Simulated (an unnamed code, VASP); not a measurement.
**CrTe in two plane-wave programs**

One calculation is typed for both programs; each brings its own data sets and cutoff. How far apart do they land? The cell is taken from a series of VASP runs on this material, whose earlier steps may have relaxed, scaled or displaced it; both programs get it as it stands.

Calculated with the unnamed code; plane waves, with VASP 6.6.1 beside it; single point at HSE06.

## 1. The starting structure

Symmetry: P6_3/mmc, No. 194, hexagonal system. The conventional cell has a = 3.981 Å, b = 3.981 Å, c = 6.211 Å, α = 90.00°, β = 90.00°, γ = 120.00°. Nearest to Te lie 6 Cr at 2.77 Å. Cr has 6 Te at 2.77 Å and 2 Cr at 3.11 Å nearest. Farther neighbours and most contacts between anions are not listed.

## 2. VASP: single point, HSE06

With cell and atoms fixed, the geometry can't cause a difference; cores, projectors, grids and the points listed under the comparison can.

Lines of VASP's logs that name or quote its potential files are left out.

The run reads the wave functions of an earlier VASP run, which isn't shown here.

INCAR

```
SYSTEM = CrTe
PREC = Accurate
ENCUT = 400
EDIFF = 1E-06
NELM = 150
ISMEAR = 1
SIGMA = 0.15
LREAL = .FALSE.
ALGO = Normal
LHFCALC = .TRUE.
AEXX = 0.25
GGA = PE
HFSCREEN = 0.2
LASPH = .TRUE.
NBANDS = 26
ISPIN = 2
MAGMOM = 0 0 3 3
LMAXMIX = 4
PRECFOCK = Fast
LORBIT = 11
LWAVE = .FALSE.
LCHARG = .FALSE.
KPAR = 4
```

POSCAR

```
CrTe
1.0
    3.9810000000      0.0000000000      0.0000000000
   -1.9905000000      3.4476471325      0.0000000000
    0.0000000000      0.0000000000      6.2110000000
Te Cr
2 2
Direct
    0.6666666667      0.3333333333      0.7500000000
    0.3333333333      0.6666666667      0.2500000000
    0.0000000000      0.0000000000      0.5000000000
    0.0000000000      0.0000000000      0.0000000000
```

KPOINTS

```
Automatic mesh
0
Gamma
7 7 4
0 0 0
```

PAW data sets: Te and Cr_pv (PBE family, release 64).

Run with:

```sh
> mpirun -np 4 vasp_std
```

Numbers of over 12 decimals in the logs are rounded to 6 here.

The program printed:

```text
[banner, memory and clock lines left out]
running    4 mpi-ranks, on    1 nodes
 distrk:  each k-point on    1 cores,    4 groups
 distr:  one band on    1 cores,    1 groups

 POSCAR found type information on POSCAR TeCr
 POSCAR found :  2 types and       4 ions
 LDA part: xc-table for (Slater+PW92), standard interpolation
 found WAVECAR, reading the header
 POSCAR, INCAR and KPOINTS ok, starting setup
 FFT: planning ... GRIDC
 FFT: planning ... GRID_SOFT
 FFT: planning ... GRID
 reading WAVECAR
 the WAVECAR file was read successfully
 initial charge from wavefunction
 entering main loop
       N       E                     dE             d eps       ncg     rms          rms(c)
DAV:   1    -0.350412910943E+02   -0.35041E+02   -0.32055E+00  2994   0.126E+01    0.168E+01
DAV:   2    -0.352980781973E+02   -0.25679E+00   -0.34969E-01  2936   0.407E+00    0.108E+01
DAV:   3    -0.353081964619E+02   -0.10118E-01   -0.82667E-02  2808   0.269E+00    0.669E+00
DAV:   4    -0.353105200211E+02   -0.23236E-02   -0.97339E-03  2904   0.547E-01    0.408E+00
DAV:   5    -0.353103148039E+02    0.20522E-03   -0.27453E-03  2988   0.299E-01    0.246E+00
DAV:   6    -0.353105722713E+02   -0.25747E-03   -0.82313E-04  3004   0.166E-01    0.152E+00
DAV:   7    -0.353105994446E+02   -0.27173E-04   -0.19772E-04  3134   0.101E-01    0.920E-01
DAV:   8    -0.353106304211E+02   -0.30977E-04   -0.45520E-05  2940   0.365E-02    0.556E-01
DAV:   9    -0.353106328352E+02   -0.24140E-05   -0.11442E-05  3002   0.231E-02    0.332E-01
DAV:  10    -0.353106364040E+02   -0.35689E-05   -0.37523E-06  2308   0.126E-02    0.200E-01
DAV:  11    -0.353106374210E+02   -0.10170E-05   -0.11170E-06  1782   0.750E-03    0.120E-01
DAV:  12    -0.353106381845E+02   -0.76355E-06   -0.53825E-07  1418   0.533E-03
   1 F= -.35310638E+02 E0= -.35311042E+02  d E =0.121087E-02  mag=     7.9997
```

Hardware: 4 MPI ranks of AMD EPYC 9R14 (Zen 4), shared host.

Parts of OUTCAR (step 2):

```text
ion  position               nearest neighbor table
   1  0.667  0.333  0.750-   3 2.77   4 2.77   3 2.77   4 2.77   3 2.77   4 2.77
   2  0.333  0.667  0.250-   3 2.77   4 2.77   3 2.77   4 2.77   3 2.77   4 2.77
   3  0.000  0.000  0.500-   1 2.77   2 2.77   1 2.77   2 2.77   1 2.77   2 2.77   4 3.11   4 3.11

  LATTYP: Found a hexagonal cell.
 ALAT       =     3.9810000000
 C/A-ratio  =     1.5601607636

 Subroutine GETGRP returns: Found 24 space group operations
 (whereof 12 operations were pure point group operations)

The static configuration has the point symmetry D_3d.
 The point group associated with its full space group is D_6h.

 Found     24 irreducible k-points:

   k-points           NKPTS =     24   k-points in BZ     NKDIM =    196   number of bands    NBANDS=     26

   dimension x,y,z NGX =    28 NGY =   28 NGZ =   42
   dimension x,y,z NGXF=    56 NGYF=   56 NGZF=   84

   ENCUT  =  400.0 eV  29.40 Ry    5.42 a.u.   6.49  6.49 10.13*2*pi/ulx,y,z

   NELECT =      36.0000    total number of electrons

 k-points in reciprocal lattice and weights: Automatic mesh
   0.00000000  0.00000000  0.00000000       0.005
   0.14285714  0.00000000  0.00000000       0.031
   0.28571429  0.00000000  0.00000000       0.031
   0.42857143  0.00000000  0.00000000       0.031
   0.14285714  0.14285714  0.00000000       0.031
   0.28571429  0.14285714  0.00000000       0.061
   0.42857143  0.14285714  0.00000000       0.031
   0.28571429  0.28571429  0.00000000       0.031
   0.00000000  0.00000000  0.25000000       0.010
[...]
0.42857143  0.14285714  0.50000000       0.031
   0.28571429  0.28571429  0.50000000       0.031

  exchange ACFDT corr.  =         0.00000000  see jH, gK, PRB 81, 115126

 average (electrostatic) potential at core
       1 -82.3762       2 -82.3762       3 -60.7636       4 -60.7636

 E-fermi :   8.7349

 spin component 1
 k-point     1 :       0.0000    0.0000    0.0000
  band No.  band energies     occupation
    ...
     18       6.5087      1.00000
     19       7.2194      1.00000
     20       7.4808      1.00000
     21       7.4808      1.00000
     22       8.3079      1.00021
     23      10.8648     -0.00000
     24      10.8648     -0.00000
     25      11.4082     -0.00000
     26      12.3389      0.00000

 k-point     2 :       0.1429    0.0000    0.0000
  band No.  band energies     occupation
    ...
     17       6.1905      1.00000
     18       6.5052      1.00000
     19       6.5613      1.00000
     20       7.1693      1.00000
     21       7.2772      1.00000
     22       8.9898     -0.01857
     23       9.5564     -0.00000
     24      10.7373     -0.00000
     25      12.5250      0.00000
     26      13.6541      0.00000

 k-point     3 :       0.2857    0.0000    0.0000
  band No.  band energies     occupation
    ...
     18       6.0049      1.00000
     19       6.5044      1.00000
     20       6.6134      1.00000
     21       6.9351      1.00000
     22       8.4393      1.00879
     23       9.5898     -0.00000
     24      10.8450     -0.00000
     25      12.3733      0.00000
     26      13.1949      0.00000

 k-point     4 :       0.4286    0.0000    0.0000
  band No.  band energies     occupation
    ...
     18       5.8790      1.00000
     19       5.9070      1.00000
     20       6.3945      1.00000
     21       6.5196      1.00000
     22       7.9821      1.00000
     23       9.1982     -0.00006
     24      11.0382     -0.00000
     25      12.1480      0.00000
     26      12.7396      0.00000

 k-point     5 :       0.1429    0.1429    0.0000
  band No.  band energies     occupation
    ...
     17       6.0092      1.00000
     18       6.0099      1.00000
     19       6.4899      1.00000
     20       6.8215      1.00000
     21       7.0621      1.00000
     22       9.4365     -0.00000
     23       9.5512     -0.00000
     24       9.6220     -0.00000
     25      13.1591      0.00000
     26      13.9001      0.00000

 k-point     6 :       0.2857    0.1429    0.0000
  band No.  band energies     occupation
    ...
     18       5.9171      1.00000
     19       6.2572      1.00000
     20       6.4320      1.00000
     21       6.8150      1.00000
     22       8.4808      1.01881
     23       9.3162     -0.00000
     24       9.6419     -0.00000
     25      11.8400      0.00000
     26      13.6358      0.00000

  energy-cutoff  :      400.00
  volume of cell :       85.25
      direct lattice vectors                 reciprocal lattice vectors
     3.981000000  0.000000000  0.000000000     0.251193168  0.145026443  0.000000000
    -1.990500000  3.447647133  0.000000000     0.000000000  0.290052886  0.000000000
     0.000000000  0.000000000  6.211000000     0.000000000  0.000000000  0.161004669

 POSITION                                       TOTAL-FORCE (eV/Angst)
 -----------------------------------------------------------------------------------
      1.99050      1.14922      4.65825         0.000000      0.000000      0.000000
     -0.00000      2.29843      1.55275        -0.000000     -0.000000     -0.000000
      0.00000      0.00000      3.10550        -0.000000      0.000000     -0.000000
      0.00000      0.00000      0.00000         0.000000      0.000000     -0.000000
 -----------------------------------------------------------------------------------
    total drift:                                0.000001     -0.000004     -0.000001

  FREE ENERGIE OF THE ION-ELECTRON SYSTEM (eV)
  ---------------------------------------------------
  free  energy   TOTEN  =       -35.3106381845 eV

  energy  without entropy=      -35.3118490510  energy(sigma->0) =      -35.31104181

 total charge
# of ion       s       p       d       tot
------------------------------------------
    1        1.325   2.246   0.049   3.621
    2        1.325   2.246   0.049   3.621
    3        0.232   6.195   4.230  10.657
    4        0.232   6.195   4.230  10.657
--------------------------------------------------
tot          3.115  16.882   8.559  28.555

 magnetization (x)
# of ion       s       p       d       tot
------------------------------------------
    1        0.004  -0.233   0.029  -0.200
    2        0.004  -0.233   0.029  -0.200
    3        0.048   0.040   3.784   3.873
    4        0.048   0.040   3.784   3.873
--------------------------------------------------
tot          0.105  -0.386   7.626   7.345

[... 6 further parts left out ...]
```

[end of part 1 of 2]

[Lines on the potential files, build, host, timing and source positions are cut from VASP's logs without a mark.]

[Logs are printed without paths, hosts, clocks, repeated set-up lines and the standing remarks that a program may print on its own settings, such as how far it seeks lower states.]

[Hosts, paths, dates, database ids (printed as entryN), source tags and the programs' standing remarks are cut or masked in the printed files.]
